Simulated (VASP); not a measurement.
# KVF3 (Pm-3m) in VASP: single point with PBEsol+U

Aim: the single point of KVF3 with PBEsol+U.

Program: VASP 6.6.1. These are calculated values, not measurements. Logs are shortened: lines on timing, memory, paths and dates and some standing lists are left out, and cuts for length are marked.

### 1 The cell of the first run

The structure is cubic, space group Pm-3m (No. 221). Conventional cell: a = 4.131 Å, b = 4.131 Å, c = 4.131 Å, α = 90.00°, β = 90.00°, γ = 90.00°. Within 3.8 Å of K (site symmetry m-3m) lie 12 F at 2.92 Å and 8 V at 3.58 Å. Within 2.7 Å of V (site symmetry m-3m) lie 6 F at 2.07 Å. Within 2.7 Å of F (site symmetry 4/mmm) lie 2 V at 2.07 Å.

### 2 Single point, PBEsol+U, collinear spin, ferromagnetic start

Contents of INCAR:

```
ALGO = Normal ; EDIFF = 1E-7
ENCUT = 520 ; GGA = PS
ISIF = 2 ; ISMEAR = 0
ISPIN = 2 ; LASPH = T
LCHARG = F ; LDAU = T
LDAUJ = 0 0.9 0 ; LDAUL = -1 2 -1
LDAUPRINT = 1 ; LDAUTYPE = 1
LDAUU = 0 8 0 ; LMAXMIX = 4
LORBIT = 11 ; LREAL = F
LWAVE = F ; MAGMOM = 0 3 0 0 0
NBANDS = 34 ; NELM = 150
PREC = Accurate ; SIGMA = 0.05
```

Contents of KPOINTS:

```
k-points
0
Gamma
  5 5 5
```

Contents of POSCAR:

```
KVF3
1.0
    4.1310003900      0.0000000000      0.0000000000
    0.0000000000      4.1310003900      0.0000000000
    0.0000000000      0.0000000000      4.1310003900
K V F
1 1 3
Direct
    0.0000000000      0.0000000000      0.0000000000
    0.5000000000      0.5000000000      0.5000000000
    0.5000000000      0.5000000000      0.0000000000
    0.0000000000      0.5000000000      0.5000000000
    0.5000000000      0.0000000000      0.5000000000
```

Potentials or basis: VASP PAW PBE potentials, release 64 (K_sv, V_sv, F).

The run is started by

```console
> cat potpaw_PBE.64/K_sv/POTCAR potpaw_PBE.64/V_sv/POTCAR potpaw_PBE.64/F/POTCAR > POTCAR
> mpirun -np 1 vasp_std > vasp.out
```

OUTCAR:

```text
EDIFF = 1E-7
   ENCUT = 520
   GGA = PS
   ISIF = 2
   ISMEAR = 0
   ISPIN = 2
   LASPH = T
   LORBIT = 11
   LREAL = F
   NELM = 150
   PREC = Accurate

 ion  position               nearest neighbor table
   1  0.000  0.000  0.000-
   2  0.500  0.500  0.500-   3 2.07   4 2.07   5 2.07   3 2.07   5 2.07   4 2.07
   3  0.500  0.500  0.000-   2 2.07   2 2.07
   4  0.000  0.500  0.500-   2 2.07   2 2.07
   5  0.500  0.000  0.500-   2 2.07   2 2.07

  LATTYP: Found a simple cubic cell.
 ALAT       =     4.1310003900

  Lattice vectors:

 A1 = (   4.1310003900,   0.0000000000,   0.0000000000)
 A2 = (   0.0000000000,   4.1310003900,   0.0000000000)
 A3 = (   0.0000000000,   0.0000000000,   4.1310003900)

Analysis of symmetry for initial positions (statically):
=====================================================================
 Subroutine PRICEL returns:
 Original cell was already a primitive cell.

 Routine SETGRP: Setting up the symmetry group for a
 simple cubic supercell.

 Subroutine GETGRP returns: Found 48 space group operations
 (whereof 48 operations were pure point group operations)
 out of a pool of 48 trial point group operations.

The static configuration has the point symmetry O_h .

Analysis of symmetry for dynamics (positions and initial velocities):
=====================================================================
 Subroutine PRICEL returns:
 Original cell was already a primitive cell.

 Routine SETGRP: Setting up the symmetry group for a
 simple cubic supercell.

 Subroutine GETGRP returns: Found 48 space group operations
 (whereof 48 operations were pure point group operations)
 out of a pool of 48 trial point group operations.

The dynamic configuration has the point symmetry O_h .

Analysis of structural, dynamic, and magnetic symmetry:
=====================================================================
 Subroutine PRICEL returns:
 Original cell was already a primitive cell.

 Routine SETGRP: Setting up the symmetry group for a
 simple cubic supercell.

 Subroutine GETGRP returns: Found 48 space group operations
 (whereof 48 operations were pure point group operations)
 out of a pool of 48 trial point group operations.

The overall configuration has the point symmetry O_h .

 Subroutine INISYM returns: Found 48 space group operations
 (whereof 48 operations are pure point group operations),
 and found     1 'primitive' translations

----------------------------------------------------------------------------------------

                                     Primitive cell

  volume of cell :      70.4962

  direct lattice vectors                    reciprocal lattice vectors
     4.131000390  0.000000000  0.000000000     0.242072115  0.000000000  0.000000000
     0.000000000  4.131000390  0.000000000     0.000000000  0.242072115  0.000000000
     0.000000000  0.000000000  4.131000390     0.000000000  0.000000000  0.242072115

  length of vectors
     4.131000390  4.131000390  4.131000390     0.242072115  0.242072115  0.242072115

  position of ions in fractional coordinates (direct lattice)
     0.000000000  0.000000000  0.000000000
     0.500000000  0.500000000  0.500000000
     0.500000000  0.500000000  0.000000000
     0.000000000  0.500000000  0.500000000
     0.500000000  0.000000000  0.500000000

  ion indices of the primitive-cell ions
   primitive index   ion index
                 1           1
                 2           2
                 3           3
                 4           4
[... 74 lines left out ...]
   EFERMI_NEDOS =   21; number of points for ismear=-14 and -15
   IALGO  =     38    algorithm
   IMIX   =      4    mixing-type and parameters
     AMIX     =   0.40;   BMIX     =  1.00
     AMIX_MAG =   1.60;   BMIX_MAG =  1.00
  volume/ion in A,a.u.               =      14.10        95.15
  Fermi-wavevector in a.u.,A,eV,Ry     =   1.388382  2.623662 26.226665  1.927606
  Thomas-Fermi vector in A             =   2.512514
   LORBIT       =     11    0 simple, 1 ext, 2 COOP (PROOUT), +10 PAW based schemes
 LDA+U is selected, type is set to LDAUTYPE =  1
   angular momentum for each species LDAUL =    -1    2   -1
   U (eV)           for each species LDAUU =   0.0  8.0  0.0
   J (eV)           for each species LDAUJ =   0.0  0.9  0.0
   GGA     = PS    functional components
   LHFCALC =     F    Hartree Fock is set to
   AEXX    =    0.0000 exact exchange contribution
   IVDW    =     0    specifies the selected vdW correction
   LEPSILON=     F    determine dielectric tensor
   LRPA    =     F    only Hartree local field effects (RPA)
 spin polarized calculation
 Gauss-broadening in eV      SIGMA  =   0.05
  energy-cutoff  :      520.00
  volume of cell :       70.50
 maximum number of plane-waves:      1912
 NGX is ok and might be reduce to    32
   NGX = 15   NGY = 15   NGZ = 15

atom =   2  type =  2  l = 2

 onsite density matrix

spin component  1

  0.9364 -0.0000 -0.0000  0.0000  0.0000
 -0.0000  0.9364 -0.0000  0.0000 -0.0000
 -0.0000 -0.0000  0.0758  0.0000 -0.0000
  0.0000  0.0000  0.0000  0.9364 -0.0000
  0.0000 -0.0000 -0.0000 -0.0000  0.0758

spin component  2

  0.0145  0.0000  0.0000  0.0000 -0.0000
  0.0000  0.0145 -0.0000  0.0000  0.0000
  0.0000 -0.0000  0.0723 -0.0000 -0.0000
  0.0000  0.0000 -0.0000  0.0145 -0.0000
 -0.0000  0.0000 -0.0000 -0.0000  0.0723

 occupancies and eigenvectors

  o =  0.0145  v =  0.0000  0.0000  0.0000  0.0000  0.0000  0.0000  1.0000 -0.0000 -0.0021 -0.0000      0.0000  0.0000  0.0000  0.0000  0.0000  0.0000  0.0000  0.0000  0.0000  0.0000
  o =  0.0145  v =  0.0000  0.0000  0.0000  0.0000  0.0000  0.0000  0.0021 -0.0000  1.0000  0.0000      0.0000  0.0000  0.0000  0.0000  0.0000  0.0000  0.0000  0.0000  0.0000  0.0000
  o =  0.0145  v =  0.0000  0.0000  0.0000  0.0000  0.0000  1.0000  0.0000  0.0000  0.0000  0.0000      0.0000  0.0000  0.0000  0.0000  0.0000  0.0000  0.0000  0.0000  0.0000  0.0000
  o =  0.0723  v =  0.0000  0.0000  0.0000  0.0000  0.0000  0.0000  0.0000  0.0113 -0.0000  0.9999      0.0000  0.0000  0.0000  0.0000  0.0000  0.0000  0.0000  0.0000  0.0000  0.0000
  o =  0.0723  v =  0.0000  0.0000  0.0000  0.0000  0.0000  0.0000  0.0000  0.9999 -0.0000 -0.0113      0.0000  0.0000  0.0000  0.0000  0.0000  0.0000  0.0000  0.0000  0.0000  0.0000
  o =  0.0758  v =  0.0000  0.0000  0.0014  0.0000  1.0000  0.0000  0.0000  0.0000  0.0000  0.0000      0.0000  0.0000  0.0000  0.0000  0.0000  0.0000  0.0000  0.0000  0.0000  0.0000
  o =  0.0758  v =  0.0000  0.0000 -1.0000 -0.0000  0.0014  0.0000  0.0000  0.0000  0.0000  0.0000      0.0000  0.0000  0.0000  0.0000  0.0000  0.0000  0.0000  0.0000  0.0000  0.0000
  o =  0.9364  v =  0.0000  0.5493 -0.0000 -0.8357  0.0000  0.0000  0.0000  0.0000  0.0000  0.0000      0.0000  0.0000  0.0000  0.0000  0.0000  0.0000  0.0000  0.0000  0.0000  0.0000
  o =  0.9364  v =  0.0000  0.8357  0.0000  0.5493 -0.0000  0.0000  0.0000  0.0000  0.0000  0.0000      0.0000  0.0000  0.0000  0.0000  0.0000  0.0000  0.0000  0.0000  0.0000  0.0000
  o =  0.9364  v =  1.0000  0.0000  0.0000  0.0000  0.0000  0.0000  0.0000  0.0000  0.0000  0.0000      0.0000  0.0000  0.0000  0.0000  0.0000  0.0000  0.0000  0.0000  0.0000  0.0000

 number of electron      43.0000019 magnetization       2.9999899

 Free energy of the ion-electron system (eV)
  ---------------------------------------------------
  ext. energy  EPLUGINS =         0.00000000
  ---------------------------------------------------
  free energy    TOTEN  =       -27.78230154 eV

  energy without entropy =      -27.78230154  energy(sigma->0) =      -27.78230154

 E-fermi :   2.1822     XC(G=0):  -9.9190

 val. band max:        1.7682476571   @ k =   0.4000   0.4000   0.4000
 cond. band min:       5.3756226076   @ k =   0.0000   0.0000   0.0000
 fundamental gap:      3.6073749505
 Fermi energy:         2.1822029297

 spin component 1

 k-point     1 :       0.0000    0.0000    0.0000
  band No.  band energies     occupation
      1     -60.4412      1.00000
      2     -34.4921      1.00000
      3     -34.4919      1.00000
      4     -34.4918      1.00000
      5     -26.9887      1.00000
      6     -21.0509      1.00000
[... 349 lines left out ...]
     32      13.0608      0.00000
     33      13.5710      0.00000
 Fermi energy:         2.1822029297

 spin component 2

 k-point     1 :       0.0000    0.0000    0.0000
  band No.  band energies     occupation
      1     -57.7564      1.00000
      2     -31.8368      1.00000
      3     -31.8368      1.00000
      4     -31.8368      1.00000
      5     -26.9883      1.00000
      6     -20.9922      1.00000
[... 349 lines left out ...]
     32      13.3920      0.00000
     33      14.0852      0.00000
 [bands above 33 left out]

------------------------ aborting loop because EDIFF is reached ----------------------------------------

  FORCE on cell =-STRESS in cart. coord.  units (eV):
  Direction    XX          YY          ZZ          XY          YZ          ZX
  --------------------------------------------------------------------------------------
  -------------------------------------------------------------------------------------
  Total        1.7849746      1.7849746      1.7849746     -0.0000000      0.0000000      0.0000000
  in kB       40.5673751     40.5673751     40.5673751     -0.0000000      0.0000000      0.0000000
  external PRESSURE =      40.5673751 kB  Pullay stress =       0.0000000 kB

 VOLUME and BASIS-vectors are now :
 -----------------------------------------------------------------------------
  energy-cutoff  :      520.00
  volume of cell :       70.50
      direct lattice vectors                 reciprocal lattice vectors
     4.131000390  0.000000000  0.000000000     0.242072115  0.000000000  0.000000000
     0.000000000  4.131000390  0.000000000     0.000000000  0.242072115  0.000000000
     0.000000000  0.000000000  4.131000390     0.000000000  0.000000000  0.242072115

 POSITION                                       TOTAL-FORCE (eV/Angst)
 -----------------------------------------------------------------------------------
      0.00000      0.00000      0.00000         0.000000      0.000000      0.000000
      2.06550      2.06550      2.06550         0.000000      0.000000      0.000000
      2.06550      2.06550      0.00000         0.000000      0.000000      0.000000
      0.00000      2.06550      2.06550         0.000000      0.000000      0.000000
      2.06550      0.00000      2.06550         0.000000      0.000000      0.000000
 -----------------------------------------------------------------------------------
    total drift:                                0.000000     -0.000000     -0.000000

  FREE ENERGIE OF THE ION-ELECTRON SYSTEM (eV)
  ---------------------------------------------------
  free  energy   TOTEN  =       -27.7823015422 eV

  energy  without entropy=      -27.7823015422  energy(sigma->0) =      -27.78230154

 total charge

# of ion       s       p       d       tot
------------------------------------------
    1        1.952   5.570   0.022   7.544
    2        2.142   6.129   3.125  11.396
    3        1.728   4.386   0.000   6.113
    4        1.728   4.386   0.000   6.113
    5        1.728   4.386   0.000   6.113
--------------------------------------------------
tot          9.277  24.857   3.147  37.280

 magnetization (x)

# of ion       s       p       d       tot
------------------------------------------
    1       -0.000   0.000   0.000   0.000
    2        0.013   0.013   2.760   2.787
    3       -0.001   0.013   0.000   0.012
    4       -0.001   0.013   0.000   0.012
    5       -0.001   0.013   0.000   0.012
--------------------------------------------------
tot          0.011   0.052   2.761   2.823
```

Run time: 22 s. Hardware: 1 thread of Intel Xeon 6975P-C (Granite Rapids), shared host; peak memory 0.22 GiB.

Results:

| Quantity | Value |
| --- | --- |
| Free energy | -27.7823 eV |
| Pressure | 4.1 GPa |
| Band gap on the k mesh | 3.61 eV (least direct gap 4.92 eV) |
| Net moment | 3.00 μB per cell |
| Site moments | K +0.00; V +2.79; F +0.01 μB |
| Valence electrons inside the program's atomic spheres | K 7.54; V 11.40; F 6.11 |

Eigenvalues of the final occupation matrices:
```tsv
site	spin	trace	eigenvalues
site 2 d	1	2.96	0.08 0.08 0.94 0.94 0.94
site 2 d	2	0.19	0.01 0.01 0.01 0.07 0.07
```

Caveat: the cell stands under pressure; the PAW data sets were made with another functional, which shifts forces and pressure a little; an odd mesh through Γ misses points on the zone boundary, where band edges can lie.
